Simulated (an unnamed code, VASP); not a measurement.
# AlRu: VASP beside the unnamed code

Wanted: the spread between two codes on one cell, functional and k mesh. The structure shown is the end of the unnamed-code relaxation below.

Program: the unnamed code. Level of theory: plane waves, with VASP 6.6.1 beside it; LDA. Results are calculated unless marked as measured.

**1. The structure**

It takes space group P4/mmm (No. 123, tetragonal). The conventional cell has a = 2.926 Å, b = 2.926 Å, c = 3.042 Å, α = 90.00°, β = 90.00°, γ = 90.00°. Nearest to Al lie 8 Ru at 2.57 Å. Nearest to Ru lie 8 Al at 2.57 Å. Farther neighbours are not listed.

**2. The unnamed code: relaxation, LDA**

The unnamed code runs on its PAW soft_1 files.

This run makes the geometry at which the two programs are then compared.

input.yaml

```yaml
crystal:
  lattice:
    - [2.934913963, 0.0, 0.0]
    - [0.0, 2.934913963, 0.0]
    - [0.0, 0.0, 3.0422475132]
  atoms:
    - { symbol: Al, position: [0.0, 0.0, 0.0] }
    - { symbol: Ru, position: [0.5, 0.5, 0.5] }
kpoints:
  mp_grid: { grid: [16, 16, 16] }
hamiltonian:
  xc: lda
  pseudopotentials: { kind: paw, paw: { folder: soft_1 }, xc_functional: pbe }
scf:
  occupations: { method: methfessel_paxton, width: 0.2 }
output:
  forces: true
  stress: true
  eigenvalues: true
relax:
  adjacent_minimum: "off"
  f_tol: 0.001
  max_steps: 60
  cell: { stress_tol: 0.01, fix: [c, angles] }
```

The run is started by

```console
> dft run input.yaml --threads 4 --pin off --max-ram 10240MiB --backend cpu --events-out ev --progress --plain --runs-dir out
```

Numbers of over 12 decimals in the logs are rounded to 6 here.

The log of the run:

```text
Engine: dft, aarch64-unknown-linux-gnu
Pseudopotentials: kind: paw
Pseudopotential: Al, paw, valence charge 3, recommended cutoff 420 eV (normal), soft_1/Al.paw
Pseudopotential: Ru, paw, valence charge 16, recommended cutoff 420 eV (normal), soft_1/Ru.paw
Functional definition: SPW92
  exchange = slater_x
  correlation = pw_c
Crystal: 2 atoms, lattice volume = 26.205 Å³
Basis set: ecut = 420 eV, 495 PW (Γ)
Bands: 14, of which v1, the nominal top of the filled ones, is band 10 counted from 1 (9 counted from 0)
Symmetry: 16 space group operations
Space group: P4/mmm (ITA 123), of the structure as read, at distance tolerance 3.0e-5 Å
k-points: 405 of 4096
Non-local potential: Al, projectors of the file, l = 0: 2, l = 1: 2, l = 2: 1
Non-local potential: Ru, projectors of the file, l = 0: 3, l = 1: 2, l = 2: 2, l = 3: 1
PAW form: soft (Blöchl's): semilocal exchange-correlation on the pseudo side does not see the compensation charge
PAW frozen core: Al, regenerated for the run's functional, and the local potential with it (the file was generated under x = pbe(κ = 0.804, μ = 0.219515), c = pbe(β = 0.066725))
PAW frozen core: Ru, regenerated for the run's functional, and the local potential with it (the file was generated under x = pbe(κ = 0.804, μ = 0.219515), c = pbe(β = 0.066725))
PAW one-centre angular grid: Al, 110 points (default); XC on 64 Gauss nodes
PAW one-centre angular grid: Ru, 590 points (default); XC on 64 Gauss nodes
Initial density: superposition of atomic densities (chi_scale 0.1, normalization cell, long waves kept (reshape's long-wave potential 0.00 eV rms))
Initial wavefunctions: pseudopotential atomic-orbital guess
Functional: x = slater, c = lda
SCF iter   1: F=—  HF=-6273.535242 eV  |F-HF|=—  |Δ(HF+E_count)|=         —  Δρ=1.16e-1  dr2=4.20e0  ethr=3.10e-3  ⟨swp⟩=4.7  Hψ=27457  notcnv=0
preconditioner: auto → none  [metal: Δε(μ)=0.006 eV  Ē_g=8.909 eV  σ=0.200 eV  W_gap=0.03  n_scr=6 (ndim 8)  ℏωp=24.1 eV  f_vac=0.000  D(μ)=1.40/eV (n_scr^D=18)  sad-step TF]
SCF iter   2: F=—  HF=-6272.844654 eV  |F-HF|=—  |Δ(HF+E_count)|=   6.91e-1  S|Δr|=    0.00e0  Δρ=6.87e-2  dr2=1.54e0  ethr=3.10e-3  ⟨swp⟩=2.9  Hψ=12784  notcnv=0  defer=34
SCF iter   3: F=—  HF=-6272.481612 eV  |F-HF|=—  |Δ(HF+E_count)|=   3.63e-1  S|Δr|=    0.00e0  Δρ=4.02e-3  dr2=4.41e-3  ethr=3.10e-3  ⟨swp⟩=2.1  Hψ=9340  notcnv=0  defer=34
SCF iter   4: F=—  HF=-6272.480994 eV  |F-HF|=—  |Δ(HF+E_count)|=   6.18e-4  S|Δr|=    0.00e0  Δρ=5.12e-4  dr2=1.70e-5  ethr=2.32e-5  ⟨swp⟩=1.3  Hψ=9107  notcnv=0  defer=34
SCF iter   5: F=—  HF=-6272.481006 eV  |F-HF|=—  |Δ(HF+E_count)|=   1.22e-5  S|Δr|=    0.00e0  Δρ=1.28e-4  dr2=3.25e-6  ethr=8.94e-8  ⟨swp⟩=2.1  Hψ=9250  notcnv=0  defer=34
SCF iter   6: F=—  HF=-6272.481005 eV  |F-HF|=—  |Δ(HF+E_count)|=   1.14e-6  S|Δr|=    0.00e0  Δρ=3.25e-5  dr2=1.57e-7  ethr=1.71e-8  ⟨swp⟩=2.3  Hψ=9253  notcnv=0  defer=34
SCF iter   7: F=-6272.481005 eV  HF=-6272.481005 eV  |F-HF|=5.22e-9  |Δ(HF+E_count)|=   5.17e-8  S|Δr|=    0.00e0  Δρ=5.50e-6  dr2=5.55e-9  ethr=5.26e-10  ⟨swp⟩=5.0  Hψ=20919  notcnv=0
SCF 1 converged in 7 iterations: F = -6272.481005 eV  dr2 = 5.55e-9
  greatest PAW one-centre occupation: 1.000 electrons in one spin orbital (limit 2), on the Ru atom at site 1 (counted from 0), in its partial waves of l = 0
relax step   1: F+E_penalty+E_count = -6272.48100484 eV  Δ(F+E_penalty+E_count) = +0.000e0 eV  max|allowed force component| = 3.451e-31 eV/Å  Δτ_max = 0.0000 Å  P = -3.623 GPa  Ω = 26.205 Å³  fix = [c, alpha, beta, gamma]  reactions: c -7.690 GPa  (7 SCF iters, dr2 threshold 1.00e-7 eV, accepted)
[...]
relax step   3: F+E_penalty+E_count = -6272.48195349 eV  Δ(F+E_penalty+E_count) = -1.167e-5 eV  max|allowed force component| = 9.664e-30 eV/Å  Δτ_max = 0.0000 Å  P = -2.246 GPa  Ω = 26.044 Å³  energy of the carried Pulay correction = +1.423e-4 eV  fix = [c, alpha, beta, gamma]  reactions: c -6.728 GPa  (3 SCF iters, dr2 threshold 2.00e-7 eV, accepted)
[...]
relax step   4: F+E_penalty+E_count = -6272.48182053 eV  Δ(F+E_penalty+E_count) = +1.330e-4 eV  max|allowed force component| = 6.557e-30 eV/Å  Δτ_max = 0.0000 Å  P = -2.250 GPa  Ω = 26.044 Å³  fix = [c, alpha, beta, gamma]  reactions: c -6.730 GPa  stress off target by 1.03e-2 GPa on what of the cell is left free  SCF on the basis re-selected at this cell (its energy is not comparable with the rows above)  (5 SCF iters)
[...]
relax step   5: F+E_penalty+E_count = -6272.48182149 eV  Δ(F+E_penalty+E_count) = -9.568e-7 eV  max|allowed force component| = 3.106e-30 eV/Å  Δτ_max = 0.0000 Å  P = -2.241 GPa  Ω = 26.043 Å³  energy of the carried Pulay correction = +9.235e-7 eV  fix = [c, alpha, beta, gamma]  reactions: c -6.723 GPa  (3 SCF iters, dr2 threshold 2.67e-10 eV, accepted)
[...]
relax step   6: F+E_penalty+E_count = -6272.48182137 eV  Δ(F+E_penalty+E_count) = +1.201e-7 eV  max|allowed force component| = 3.303e-30 eV/Å  Δτ_max = 0.0000 Å  P = -2.241 GPa  Ω = 26.043 Å³  fix = [c, alpha, beta, gamma]  reactions: c -6.723 GPa  stress off target by 6.62e-5 GPa on what of the cell is left free  SCF on the basis re-selected at this cell (its energy is not comparable with the rows above)  (5 SCF iters)
basis re-selected at this cell: Δ(F+E_penalty+E_count) = +1.201e-7 eV, ΔP = -0.000 GPa vs the last step (what re-selecting the basis moved, of the pressure what is left beyond the Pulay correction that the steps carried, after the strain that the cell walked since its last selection, with what the two solves' SCF thresholds leave and, on support functions, any second-order correction that the steps lacked; it is no m [...]
SCF converged after 5 iterations
Stability not checked: this state was not tested for a lower state beside it, because cold or Methfessel-Paxton smearing, or corrected tetrahedra, fill the levels in a way that the test cannot read (fill_not_monotonic; see scf.lower_state_search)
Free energy (F): -6272.481821 eV
Harris-Foulkes:  -6272.481821 eV  (|F-HF|=0.00e0)
Internal energy: -6272.480376 eV  (E = F + TS)
E sigma→0 (E₀):  -6272.481460 eV
Entropy (-TS):   -0.001445 eV (-0.723 meV/atom)
Fermi energy:    16.284461 eV
--- Per-component energies (eV) ---
  E_band       = -117.182315
  E_kinetic    = 489.685211
  E_local      = -1792.269238  (includes V_loc(G=0)·N_el)
  E_nonlocal   = 431.832730
  E_hartree    = 648.235549
  E_xc         = -208.854335
  E_vxc        = -247.111855  (∫ρ·V_xc dr)
  E_paw        = -3829.044976  (= ΣΔE_a)
  E_vpaw       = -295.790872  (= ΣTr[D̂ρ^β])
  E_aug_tail   = 0.000599  (compensation charges beyond the density's cutoff)
  E_ewald      = -2012.693318
  E_core_change = 0.627401  (= ΣΔE_core)
  E_smearing   = -0.001445  (= −TS)
  E_closure    = 0.000000  (closes the sum)
  Σ components = -6272.481821   (vs F -6272.481821, Δ=0.00e0)
--- Forces (eV/Å), atoms counted from 1 ---
  atom   1  Al    -0.00000000    -0.00000000     0.00000000
  atom   2  Ru     0.00000000     0.00000000     0.00000000
  max |Σ_I F_I| component: 6.21e-30 eV/Å
--- Stress (GPa, compression-positive) ---
       -0.000066       0.000000       0.000000
        0.000000      -0.000066       0.000000
        0.000000       0.000000      -6.723471
  P = ⅓ Tr σ = -2.2412 GPa (-22.412 kbar)
--- Band table (eV; the first three rows and the last of 405) ---
  k-point 0: bands = [... 6 lower, 12.5275, 16.3865, 16.3865, 16.6327, 21.6390, 22.8260, 22.8260, 27.3136]
  k-point 1: bands = [... 6 lower, 12.5514, 16.3035, 16.3035, 16.6407, 21.3239, 22.9698, 22.9698, 27.1305]
  k-point 2: bands = [... 6 lower, 12.6207, 16.0820, 16.0820, 16.6636, 20.5818, 23.3725, 23.3725, 26.6457]
  k-point 404: bands = [... 6 lower, 11.5212, 17.7890, 18.0992, 18.9271, 20.2808, 20.5302, 20.5302, 24.8953]
--- Relaxed structure (4 steps of the walk, 4 accepted, 2 SCFs on fresh bases) ---
  F+E_penalty+E_count = -6272.48182137 eV   max|allowed force component| = 3.303e-30 eV/Å   (the final SCF, on the basis selected at the relaxed cell)
  cell:  # Å, volume = 26.0429 Å³
    - [2.925819, 0, 0.0]
    - [0, 2.925819, 0.0]
    - [0.0, 0.0, 3.0422475132]
  atoms:
    - { symbol: Al, position: [0, 0, 0.0] }
    - { symbol: Ru, position: [0.5, 0.5, 0.500000] }
```

Elapsed: 12 s, on 4 threads of Arm Neoverse V1, shared host; peak memory 0.44 GiB.

**3. VASP: single point, LDA, pair 1**

The same cell, functional (in two slightly different forms), mesh and smearing now go to VASP, with its own data sets.

Lines of VASP's logs that name or quote its potential files are left out.

INCAR

```
SYSTEM = AlRu
PREC = Accurate
ENCUT = 500
EDIFF = 1E-06
NELM = 120
ISMEAR = 1
SIGMA = 0.2
LREAL = .FALSE.
ALGO = Normal
GGA = PW92
NBANDS = 14
LASPH = .TRUE.
LORBIT = 11
LWAVE = .FALSE.
LCHARG = .FALSE.
ISIF = 2
GGA_COMPAT = .FALSE.
KPAR = 2
```

POSCAR

```
AlRu
1.0
    2.9258188954      0.0000000000      0.0000000000
    0.0000000000      2.9258188954      0.0000000000
    0.0000000000      0.0000000000      3.0422475132
Al Ru
1 1
Direct
    0.0000000000      0.0000000000      0.0000000000
    0.5000000000      0.5000000000      0.5000000000
```

KPOINTS

```
Automatic mesh
0
Gamma
16 16 16
0 0 0
```

Potentials, in the order of the species: Al and Ru_pv (LDA family, release 64).

The run is started by

```console
> mpirun -np 2 vasp_std
```

The log of the run:

```text
[banner, memory and clock lines left out]
running    2 mpi-ranks, on    1 nodes
 distrk:  each k-point on    1 cores,    2 groups
 distr:  one band on    1 cores,    1 groups

 POSCAR found type information on POSCAR AlRu
 POSCAR found :  2 types and       2 ions
|                                                                             |
|               ----> ADVICE to this user running VASP <----                  |
|                                                                             |
|     You enforced a specific xc type in the INCAR file but a different       |
|     [... a line on the potential file left out ...]
|     I HOPE YOU KNOW WHAT YOU ARE DOING!                                     |
|                                                                             |

 LDA part: xc-table for (Slater(with rela. corr.)+PW92), standard interpolation
 POSCAR, INCAR and KPOINTS ok, starting setup
 FFT: planning ... GRIDC
 FFT: planning ... GRID_SOFT
 FFT: planning ... GRID
 WAVECAR not read
 entering main loop
       N       E                     dE             d eps       ncg     rms          rms(c)
DAV:   1     0.112146325676E+03    0.11215E+03   -0.91922E+03 11660   0.110E+03
DAV:   2    -0.149136321800E+02   -0.12706E+03   -0.12140E+03 12462   0.317E+02
DAV:   3    -0.168286737192E+02   -0.19150E+01   -0.19034E+01 13920   0.411E+01
DAV:   4    -0.168436577955E+02   -0.14984E-01   -0.14981E-01 14286   0.365E+00
DAV:   5    -0.168439092090E+02   -0.25141E-03   -0.25138E-03 14630   0.394E-01    0.130E+01
DAV:   6    -0.162507622412E+02    0.59315E+00   -0.25368E+00 11880   0.184E+01    0.244E+00
DAV:   7    -0.161772439884E+02    0.73518E-01   -0.21017E-01 12126   0.542E+00    0.226E+00
DAV:   8    -0.161571090328E+02    0.20135E-01   -0.22735E-02 13980   0.116E+00    0.205E-01
DAV:   9    -0.161569382234E+02    0.17081E-03   -0.68516E-04 14384   0.157E-01    0.130E-01
DAV:  10    -0.161569184529E+02    0.19770E-04   -0.41840E-05 13810   0.757E-02    0.123E-02
DAV:  11    -0.161569174271E+02    0.10258E-05   -0.42664E-06 14472   0.243E-02    0.678E-03
DAV:  12    -0.161569173466E+02    0.80423E-07   -0.10954E-07  9768   0.326E-03
   1 F= -.16156917E+02 E0= -.16156432E+02  d E =-.145722E-02
```

(Continued in part 2 of 2.)

[Lines on the potential files, build, host, timing and source positions are cut from VASP's logs without a mark.]

[Logs are printed without paths, hosts, clocks, repeated set-up lines and the standing remarks that a program may print on its own settings, such as how far it seeks lower states.]

[Hosts, paths, dates, database ids (printed as entryN), source tags and the programs' standing remarks are cut or masked in the printed files.]

[VASP runs that did not converge can be left out without a line of their own.]
